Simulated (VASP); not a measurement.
# SbAs (R3m) in VASP: single point with PBEsol

Aim: the single point of SbAs with PBEsol.

All numbers are computed with VASP 6.6.1; they aren't measurements. Logs are shortened: lines on timing, memory, paths and dates and some standing lists are left out, and cuts for length are marked.

## 1. The cell of the first run

It takes space group R3m (No. 160, trigonal). Conventional cell: a = 4.065 Å, b = 4.065 Å, c = 11.150 Å, α = 90.00°, β = 90.00°, γ = 120.00°. Within 3.6 Å of Sb (site symmetry 3m) lie 6 As at 2.73 to 3.30 Å. Within 3.6 Å of As (site symmetry 3m) lie 6 Sb at 2.73 to 3.30 Å.

## 2. Single point, PBEsol

INCAR reads:

```
PREC     = Accurate       # precision mode
ENCUT    = 500            # plane-wave cutoff, eV
EDIFF    = 1E-6           # SCF threshold, eV
ISMEAR   = 0              # smearing method
SIGMA    = 0.01           # smearing width, eV
LREAL    = False          # projectors in reciprocal space
LASPH    = True           # aspherical terms in the spheres
NELM     = 120            # most SCF steps
ALGO     = Normal         # electronic algorithm
ISIF     = 2              # what is computed and relaxed
LWAVE    = False          # write WAVECAR
LCHARG   = True           # write CHGCAR
GGA      = PS             # functional
LELF     = True           # ELF
LVHAR    = True         
NBANDS   = 12             # bands
GGA_COMPAT= False
```

KPOINTS reads:

```
regular mesh
0
Gamma
  5 5 5
```

POSCAR reads:

```
SbAs
1.0
    2.0327140000      1.1735880000      3.7165940000
   -2.0327140000      1.1735880000      3.7165940000
    0.0000000000     -2.3471760000      3.7165940000
Sb As
1 1
Direct
    0.2290980000      0.2290980000      0.2290980000
    0.7709000000      0.7709000000      0.7709000000
```

Potentials or basis: VASP PAW PBE potentials, release 64 (Sb, As).

On the command line:

```console
> cat potpaw_PBE.64/Sb/POTCAR potpaw_PBE.64/As/POTCAR > POTCAR
> mpirun -np 1 vasp_std > vasp.out
```

OUTCAR:

```text
PREC = Accurate
   ENCUT = 500
   EDIFF = 1E-6
   ISMEAR = 0
   LREAL = False
   LASPH = True
   NELM = 120
   ISIF = 2
   GGA = PS

 ion  position               nearest neighbor table
   1  0.229  0.229  0.229-   2 2.73   2 2.73   2 2.73   2 3.30   2 3.30   2 3.30
   2  0.771  0.771  0.771-   1 2.73   1 2.73   1 2.73   1 3.30   1 3.30   1 3.30

  LATTYP: Found a trigonal (rhomboedric) cell.
 ALAT       =     4.3957144994
 COS(alpha) =     0.5723154030

  Lattice vectors:

 A1 = (   2.0327140000,   1.1735880000,   3.7165940000)
 A2 = (  -2.0327140000,   1.1735880000,   3.7165940000)
 A3 = (   0.0000000000,  -2.3471760000,   3.7165940000)

Analysis of symmetry for initial positions (statically):
=====================================================================
 Subroutine PRICEL returns:
 Original cell was already a primitive cell.

 Routine SETGRP: Setting up the symmetry group for a
 trigonal (rhombohedral) supercell.

 Subroutine GETGRP returns: Found  6 space group operations
 (whereof  6 operations were pure point group operations)
 out of a pool of 12 trial point group operations.

The static configuration has the point symmetry C_3v.

Analysis of symmetry for dynamics (positions and initial velocities):
=====================================================================
 Subroutine PRICEL returns:
 Original cell was already a primitive cell.

 Routine SETGRP: Setting up the symmetry group for a
 trigonal (rhombohedral) supercell.

 Subroutine GETGRP returns: Found  6 space group operations
 (whereof  6 operations were pure point group operations)
 out of a pool of 12 trial point group operations.

The dynamic configuration has the point symmetry C_3v.

 Subroutine INISYM returns: Found  6 space group operations
 (whereof  6 operations are pure point group operations),
 and found     1 'primitive' translations

----------------------------------------------------------------------------------------

                                     Primitive cell

  volume of cell :      53.1971

  direct lattice vectors                    reciprocal lattice vectors
     2.032714000  1.173588000  3.716594000     0.245976561  0.142014631  0.089687852
    -2.032714000  1.173588000  3.716594000    -0.245976561  0.142014631  0.089687852
     0.000000000 -2.347176000  3.716594000     0.000000000 -0.284029262  0.089687852

  length of vectors
     4.395714499  4.395714499  4.395714519     0.297853210  0.297853210  0.297853206

  position of ions in fractional coordinates (direct lattice)
     0.229098000  0.229098000  0.229098000
[... 82 lines left out ...]
   PSTRESS=    0.0 pullay stress
   NELECT =      10.0000    total number of electrons
   NUPDOWN=      -1.0000    fix difference up-down
   EMIN   =  10.00;   EMAX   =-10.00  energy-range for DOS
   EFERMI =   0.00;   METHOD = LEGACY
   ISMEAR =     0;   SIGMA  =   0.01  broadening in eV -4-tet -1-fermi 0-gaus
   EFERMI_NEDOS =   21; number of points for ismear=-14 and -15
   IALGO  =     38    algorithm
   IMIX   =      4    mixing-type and parameters
     AMIX     =   0.40;   BMIX     =  1.00
     AMIX_MAG =   1.60;   BMIX_MAG =  1.00
  volume/ion in A,a.u.               =      26.60       179.50
  Fermi-wavevector in a.u.,A,eV,Ry     =   0.937804  1.772193 11.966001  0.879476
  Thomas-Fermi vector in A             =   2.064952
   LORBIT       =      0    0 simple, 1 ext, 2 COOP (PROOUT), +10 PAW based schemes
   GGA     = PS    functional components
   LHFCALC =     F    Hartree Fock is set to
   AEXX    =    0.0000 exact exchange contribution
   IVDW    =     0    specifies the selected vdW correction
   LEPSILON=     F    determine dielectric tensor
   LRPA    =     F    only Hartree local field effects (RPA)
 non-spin polarized calculation
 Gauss-broadening in eV      SIGMA  =   0.01
  energy-cutoff  :      500.00
  volume of cell :       53.20
 maximum number of plane-waves:      1373
   NGX = 15   NGY = 15   NGZ = 15

 number of electron      10.0000000 magnetization

 Free energy of the ion-electron system (eV)
  ---------------------------------------------------
  ext. energy  EPLUGINS =         0.00000000
  ---------------------------------------------------
  free energy    TOTEN  =        -9.71375378 eV

  energy without entropy =       -9.71375378  energy(sigma->0) =       -9.71375378

 E-fermi :   6.1325     XC(G=0):  -9.7382

 val. band max:        6.0661559323   @ k =   0.4000   0.2000   0.2000
 cond. band min:       6.2244440169   @ k =   0.4000  -0.0000   0.0000
 fundamental gap:      0.1582880846
 Fermi energy:         6.1324762567

 k-point     1 :       0.0000    0.0000    0.0000
  band No.  band energies     occupation
      1      -7.5693      2.00000
      2       0.4935      2.00000
      3       3.7627      2.00000
      4       4.2283      2.00000
      5       4.2283      2.00000
      6       7.8881      0.00000
      7       8.8706      0.00000
      8       8.8706      0.00000
      9      12.0178      0.00000
     10      12.0178      0.00000
     11      12.2142      0.00000
     12      13.5277      0.00000
[... 256 lines left out ...]
 k-point    19 :      -0.4000    0.4000    0.4000
  band No.  band energies     occupation
      1      -6.0147      2.00000
      2      -2.9675      2.00000
      3       1.7597      2.00000
      4       3.7064      2.00000
      5       4.8488      2.00000
      6       7.8436      0.00000
      7       7.8724      0.00000
      8      10.0639      0.00000
      9      12.4713      0.00000
     10      13.9590      0.00000
     11      14.2581      0.00000
     12      16.6486      0.00000

------------------------ aborting loop because EDIFF is reached ----------------------------------------

  FORCE on cell =-STRESS in cart. coord.  units (eV):
  Direction    XX          YY          ZZ          XY          YZ          ZX
  --------------------------------------------------------------------------------------
  -------------------------------------------------------------------------------------
  Total       -0.3589430     -0.3589431     -1.1350061      0.0000000      0.0000000      0.0000000
  in kB      -10.8105507    -10.8105511    -34.1838087      0.0000000      0.0000000      0.0000000
  external PRESSURE =     -18.6016368 kB  Pullay stress =       0.0000000 kB

 VOLUME and BASIS-vectors are now :
 -----------------------------------------------------------------------------
  energy-cutoff  :      500.00
  volume of cell :       53.20
      direct lattice vectors                 reciprocal lattice vectors
     2.032714000  1.173588000  3.716594000     0.245976561  0.142014631  0.089687852
    -2.032714000  1.173588000  3.716594000    -0.245976561  0.142014631  0.089687852
     0.000000000 -2.347176000  3.716594000     0.000000000 -0.284029262  0.089687852

 POSITION                                       TOTAL-FORCE (eV/Angst)
 -----------------------------------------------------------------------------------
      0.00000      0.00000      2.55439         0.000000      0.000000      0.023694
      0.00000      0.00000      8.59537         0.000000      0.000000     -0.023694
 -----------------------------------------------------------------------------------
    total drift:                               -0.000000      0.000000      0.000338

  FREE ENERGIE OF THE ION-ELECTRON SYSTEM (eV)
  ---------------------------------------------------
  free  energy   TOTEN  =        -9.7137537750 eV

  energy  without entropy=       -9.7137537750  energy(sigma->0) =       -9.71375378
```

stdout:

```text
POSCAR found type information on POSCAR SbAs
 POSCAR found :  2 types and       2 ions
 scaLAPACK will be used
 -----------------------------------------------------------------------------
|                                                                             |
|                                                                             |
|     You enforced a specific xc type in the INCAR file but a different       |
|     I HOPE YOU KNOW WHAT YOU ARE DOING!                                     |
|                                                                             |
 -----------------------------------------------------------------------------

 LDA part: xc-table for (Slater+PW92), standard interpolation
 POSCAR, INCAR and KPOINTS ok, starting setup
 FFT: planning ... GRIDC
 FFT: planning ... GRID_SOFT
 FFT: planning ... GRID
 WAVECAR not read
 entering main loop
```

It took 9.6 s on 1 thread of Intel Xeon Platinum 8259CL at 2.50GHz (Skylake/Cascade Lake), shared host; peak memory 0.17 GiB.

Results:

```
Free energy            : -9.7138 eV
Pressure               : -1.9 GPa
Largest force          : 0.024 eV/Å
Band gap on the k mesh : 0.16 eV, indirect (least direct gap 0.44 eV)
```

Forces on the atoms (eV/Å):
```
Sb   0.000  0.000  0.024
As   0.000  0.000 -0.024
```

Levels at points of the mesh, in eV from the valence-band top:
```csv
k point,band 3,band 4,band 5,band 6,band 7,band 8
"(0.00, 0.00, 0.00)",-2.30,-1.84,-1.84,1.82,2.80,2.80
```

Caveat: the PAW data sets were made with another functional, which shifts forces and pressure a little; spin-orbit coupling is left out, which moves the levels of the heavy elements. A k mesh can miss the band edges.
